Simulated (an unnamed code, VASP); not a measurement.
# Cross-check of HfO2 between VASP and the unnamed code, part 2 of 2

Aim: how closely do two programs agree when they are given the same cell, functional and k mesh? The cell is taken from a series of runs on this material, whose earlier steps may have relaxed, scaled, displaced or heated it; both programs get it as it stands.

VASP 6.6.1 and the unnamed code.

So far. Step 6 (VASP: single point, PBEsol, pair 2): The run ends at a pressure of -3.77 GPa, with forces up to 0.11 eV/Å.

### 7. The unnamed code: single point, PBEsol, pair 2

Level of this step: the unnamed code beside VASP: Kohn-Sham DFT, plane waves, PBEsol (unnamed code).

The same cell, functional, mesh and smearing now go to the unnamed code, which takes its cutoff from its data sets.

The cell is taken from a series of runs on this material, whose earlier steps may have relaxed, scaled, displaced or heated it; both programs get it as it stands.

Input file input.yaml:

```yaml
crystal:
  lattice:
    - [0.0, -2.5218796294, -2.5218796294]
    - [0.0, 2.5218796294, -2.5218796294]
    - [5.0437592588, 0.0, 0.0]
  atoms:
    - { symbol: Hf, position: [0.5, 0.5, 0.5] }
    - { symbol: Hf, position: [0.0, 0.0, 0.0] }
    - { symbol: O, position: [0.0, 0.5, 0.7579305926] }
    - { symbol: O, position: [0.5, 0.0, 0.2420694074] }
    - { symbol: O, position: [0.0, 0.5, 0.2579305926] }
    - { symbol: O, position: [0.5, 0.0, 0.7420694074] }
kpoints:
  mp_grid: { grid: [6, 6, 4] }
hamiltonian:
  xc: pbesol
scf:
  occupations: { method: gaussian, width: 0.02 }
output:
  forces: true
  stress: true
  eigenvalues: true
```

Command:

```
> dft run input.yaml --threads 4 --pin off --max-ram 7168MiB --backend cpu --events-out ev --progress --plain --runs-dir out
```

Numbers of over 12 decimals in the logs are rounded to 6 here.

The program printed:

```text
[...]
Crystal: 6 atoms, lattice volume = 64.155 Å³
Basis set: ecut = 420 eV, 1245 PW (Γ), exchange–correlation on 48×48×72 points (8 copies of the dense FFT grid, shifted against one another)
Bands: 46, of which v1, the nominal top of the filled ones, is band 38 counted from 1 (37 counted from 0)
Symmetry: 16 space group operations
[...]
k-points: 30 of 144
[...]
k-point 0: bands = [... 34 lower, 15.5860, 15.5860, 15.5930, 16.1837, 19.9208, 20.0344, 20.0866, 21.7333, ... 2 higher]
  k-point 1: bands = [... 34 lower, 15.0124, 15.1022, 15.6082, 15.6082, 20.2187, 20.2402, 20.5182, 21.4281, ... 2 higher]
  k-point 2: bands = [... 34 lower, 15.4386, 15.4386, 15.5476, 15.5476, 20.6955, 20.6955, 20.7867, 20.7867, ... 2 higher]
  k-point 29: bands = [... 34 lower, 14.7148, 14.7148, 15.9946, 15.9946, 21.0219, 21.0219, 21.3662, 21.3662, ... 2 higher]
[key lines of the parts left out:]
SCF converged after 7 iterations
Free energy (F): -33450.155335 eV
Fermi energy:    18.052915 eV
P = ⅓ Tr σ = 0.1479 GPa (1.479 kbar)
```

Elapsed: 1.8 s, on 4 threads of Arm Neoverse V1, shared host.

The run ends at a pressure of 0.15 GPa, with forces up to 0.11 eV/Å.

### 8. Differences

What differs besides the data sets and the points named for the pairs above, as far as they apply: the data sets hold 76 valence electrons in the unnamed code (on its default PAW (the set named soft_2) files) and 44 in VASP. Total energies have different zeros and are not compared.

Compared:

| quantity | unnamed code | VASP | difference |
| --- | --- | --- | --- |
| pressure (GPa) | 0.15 | -3.77 | +3.92 |
| gap on the k mesh (eV) | 3.736 | 3.760 | -0.024 |

Forces (eV/Å; atoms numbered as in POSCAR):

| atom | unnamed code x, y, z | VASP x, y, z |
| --- | --- | --- |
| Hf1 | 0.000, 0.000, 0.000 | 0.000, 0.000, 0.000 |
| Hf2 | 0.000, 0.000, 0.000 | 0.000, 0.000, 0.000 |
| O3 | 0.110, 0.000, 0.000 | 0.114, 0.000, 0.000 |
| O4 | -0.110, 0.000, 0.000 | -0.114, 0.000, 0.000 |
| O5 | 0.110, 0.000, 0.000 | 0.114, 0.000, 0.000 |
| O6 | -0.110, 0.000, 0.000 | -0.114, 0.000, 0.000 |

The forces differ by 2.0 meV/Å r.m.s., which is 3.7 % of the r.m.s. force of 0.054 eV/Å (both taken over all components). A gap on the mesh is an upper bound, since the band edges may lie between its points; neither run holds spin-orbit coupling, which can move the band edges of a compound of Hf. VASP's last cycles still show a density residual of 1e-02, so its state may not be settled.

### 9. VASP: single point, PBEsol, pair 3

With cell and atoms fixed, the geometry can't cause a difference; cores, projectors, grids and the points listed under the comparison can.

Input file INCAR:

```
SYSTEM = HfO2
PREC = Accurate
ENCUT = 600
EDIFF = 1E-06
NELM = 120
ISMEAR = 0
SIGMA = 0.02
LREAL = .FALSE.
ALGO = Normal
GGA = PS
NBANDS = 28
LASPH = .TRUE.
LORBIT = 11
LWAVE = .FALSE.
LCHARG = .FALSE.
ISIF = 2
GGA_COMPAT = .FALSE.
EFERMI = MIDGAP
KPAR = 2
```

Input file POSCAR:

```
HfO2
1.0
    0.0000000000     -2.5218796294     -2.5218796294
    0.0000000000      2.5218796294     -2.5218796294
    5.0437592588      0.0000000000      0.0000000000
Hf O
2 4
Direct
    0.5000000000      0.5000000000      0.5000000000
    0.0000000000      0.0000000000      0.0000000000
    0.0000000000      0.5000000000      0.7658611853
    0.5000000000      0.0000000000      0.2341388147
    0.0000000000      0.5000000000      0.2658611853
    0.5000000000      0.0000000000      0.7341388147
```

Input file KPOINTS:

```
Automatic mesh
0
Gamma
6 6 4
0 0 0
```

PAW data sets: Hf_pv and O (PBE family, release 64).

Command:

```
> mpirun -np 2 vasp_std
```

The program printed:

```text
[... set-up lines as in an earlier step ...]
 entering main loop
       N       E                     dE             d eps       ncg     rms          rms(c)
DAV:   1     0.276531638362E+03    0.27653E+03   -0.27788E+04  1680   0.176E+03
DAV:   2    -0.586097874751E+02   -0.33514E+03   -0.32621E+03  2152   0.408E+02
DAV:   3    -0.735563478386E+02   -0.14947E+02   -0.14890E+02  1988   0.782E+01
DAV:   4    -0.737095149246E+02   -0.15317E+00   -0.15307E+00  2180   0.870E+00
[...]
DAV:  11    -0.633087754285E+02   -0.21040E-04   -0.47824E-04  2028   0.144E-01    0.162E-01
DAV:  12    -0.633087872433E+02   -0.11815E-04   -0.27430E-05  2112   0.323E-02    0.102E-01
DAV:  13    -0.633087880139E+02   -0.77063E-06   -0.20862E-06  1736   0.797E-03
   1 F= -.63308788E+02 E0= -.63308788E+02  d E =0.000000E+00
```

OUTCAR, selected parts (step 9):

```text
  Total       -0.9744862     -1.5071305     -1.5071305      0.0000000      0.0000000      0.0000000
  in kB      -24.3362254    -37.6381597    -37.6381597      0.0000000      0.0000000      0.0000000
  external PRESSURE =     -33.2041816 kB  Pullay stress =       0.0000000 kB

 POSITION                                       TOTAL-FORCE (eV/Angst)
 -----------------------------------------------------------------------------------
      2.52188      0.00000     -2.52188         0.000000      0.000000     -0.000000
      0.00000      0.00000      0.00000         0.000000      0.000000     -0.000000
      3.86282      1.26094     -1.26094         0.195274      0.000000     -0.000000
      1.18094     -1.26094     -1.26094        -0.195274      0.000000      0.000000
      1.34094      1.26094     -1.26094         0.195274     -0.000000     -0.000000
      3.70282     -1.26094     -1.26094        -0.195274      0.000000      0.000000
 -----------------------------------------------------------------------------------
    total drift:                               -0.000000      0.000000     -0.000000

  FREE ENERGIE OF THE ION-ELECTRON SYSTEM (eV)
  ---------------------------------------------------
  free  energy   TOTEN  =       -63.3087880139 eV

  energy  without entropy=      -63.3087880139  energy(sigma->0) =      -63.30878801

[... 2 parts as in an earlier step ...]

[... 1 further part left out ...]
[key lines of the parts left out:]
E-fermi :   6.0483
```

The run ends at a pressure of -3.32 GPa, with forces up to 0.20 eV/Å.

### 10. The unnamed code: single point, PBEsol, pair 3

The same cell, functional, mesh and smearing now go to the unnamed code, which takes its cutoff from its data sets.

The cell is taken from a series of runs on this material, whose earlier steps may have relaxed, scaled, displaced or heated it; both programs get it as it stands.

input.yaml, the sections that differ from step 7:

```yaml
crystal:
  lattice:
    - [0.0, -2.5218796294, -2.5218796294]
    - [0.0, 2.5218796294, -2.5218796294]
    - [5.0437592588, 0.0, 0.0]
  atoms:
    - { symbol: Hf, position: [0.5, 0.5, 0.5] }
    - { symbol: Hf, position: [0.0, 0.0, 0.0] }
    - { symbol: O, position: [0.0, 0.5, 0.7658611853] }
    - { symbol: O, position: [0.5, 0.0, 0.2341388147] }
    - { symbol: O, position: [0.0, 0.5, 0.2658611853] }
    - { symbol: O, position: [0.5, 0.0, 0.7341388147] }
# kpoints, hamiltonian, scf, output: as in step 7
```

Command:

```
> dft run input.yaml --threads 4 --pin off --max-ram 7168MiB --backend cpu --events-out ev --progress --plain --runs-dir out
```

The program printed:

```text
[...]
Crystal: 6 atoms, lattice volume = 64.155 Å³
Basis set: ecut = 420 eV, 1245 PW (Γ), exchange–correlation on 48×48×72 points (8 copies of the dense FFT grid, shifted against one another)
Bands: 46, of which v1, the nominal top of the filled ones, is band 38 counted from 1 (37 counted from 0)
Symmetry: 16 space group operations
[...]
k-points: 30 of 144
[...]
k-point 0: bands = [... 34 lower, 15.5623, 15.5623, 15.5901, 16.0600, 19.9363, 20.0360, 20.2361, 21.7340, ... 2 higher]
  k-point 1: bands = [... 34 lower, 14.9653, 15.0388, 15.5889, 15.5889, 20.2403, 20.2418, 20.6072, 21.4291, ... 2 higher]
  k-point 2: bands = [... 34 lower, 15.3522, 15.3522, 15.5661, 15.5661, 20.7399, 20.7399, 20.7880, 20.7880, ... 2 higher]
  k-point 29: bands = [... 34 lower, 14.6446, 14.6446, 15.9409, 15.9409, 21.0922, 21.0922, 21.3713, 21.3713, ... 2 higher]
[key lines of the parts left out:]
SCF converged after 7 iterations
Free energy (F): -33450.179701 eV
Fermi energy:    17.999776 eV
P = ⅓ Tr σ = 0.5780 GPa (5.780 kbar)
```

Run time: 1.6 s. Hardware: 4 threads of Arm Neoverse V1, shared host.

The run ends at a pressure of 0.58 GPa, with forces up to 0.19 eV/Å.

### 11. Side by side

What differs besides the data sets and the points named for the pairs above, as far as they apply: the data sets hold 76 valence electrons in the unnamed code (on its default PAW (the set named soft_2) files) and 44 in VASP. Total energies have different zeros and are not compared.

Both answers:

| quantity | unnamed code | VASP | difference |
| --- | --- | --- | --- |
| pressure (GPa) | 0.58 | -3.32 | +3.90 |
| gap on the k mesh (eV) | 3.873 | 3.898 | -0.025 |

Forces (eV/Å; atoms numbered as in POSCAR):

| atom | unnamed code x, y, z | VASP x, y, z |
| --- | --- | --- |
| Hf1 | 0.000, 0.000, 0.000 | 0.000, 0.000, 0.000 |
| Hf2 | 0.000, 0.000, 0.000 | 0.000, 0.000, 0.000 |
| O3 | 0.187, 0.000, 0.000 | 0.195, 0.000, 0.000 |
| O4 | -0.187, 0.000, 0.000 | -0.195, 0.000, 0.000 |
| O5 | 0.187, 0.000, 0.000 | 0.195, 0.000, 0.000 |
| O6 | -0.187, 0.000, 0.000 | -0.195, 0.000, 0.000 |

The forces differ by 3.8 meV/Å r.m.s., which is 4.1 % of the r.m.s. force of 0.092 eV/Å (both taken over all components). A gap on the mesh is an upper bound, since the band edges may lie between its points; neither run holds spin-orbit coupling, which can move the band edges of a compound of Hf. VASP's last cycles still show a density residual of 1e-02, so its state may not be settled.

### 12. Results

```yaml
difference_in_pressure_single_point_pbesol_pair_1: 3.9 GPa
difference_in_pressure_single_point_pbesol_pair_2: 3.9 GPa
difference_in_pressure_single_point_pbesol_pair_3: 3.9 GPa
```

In words: The difference in pressure is 3.9 GPa (single point, PBEsol, pair 1), beyond the 1 GPa picked in this series as the mark of a large difference. The data sets hold unlike numbers of valence electrons (76 in the unnamed code and 44 in VASP), so part of the differences may come from the potentials. Single point, PBEsol, pair 1, VASP with the data sets Hf_sv and O: the difference in pressure goes from 3.9 to 2.8 GPa; the difference in gap on the k mesh goes from -0.024 to -0.037 eV. What causes the difference of the single point, PBEsol, pair 2 pair stays open here. What causes the difference of the single point, PBEsol, pair 3 pair stays open here. 5 further pairs of this series are not shown here. How closely two codes agree says nothing of how well the functional describes the real material.

[Lines on the potential files, build, host, timing and source positions are cut from VASP's logs without a mark.]

[Logs are printed without paths, hosts, clocks, repeated set-up lines and the standing remarks that a program may print on its own settings, such as how far it seeks lower states.]

[Hosts, paths, dates, database ids (printed as entryN), source tags and the programs' standing remarks are cut or masked in the printed files.]

[VASP runs that did not converge can be left out without a line of their own.]
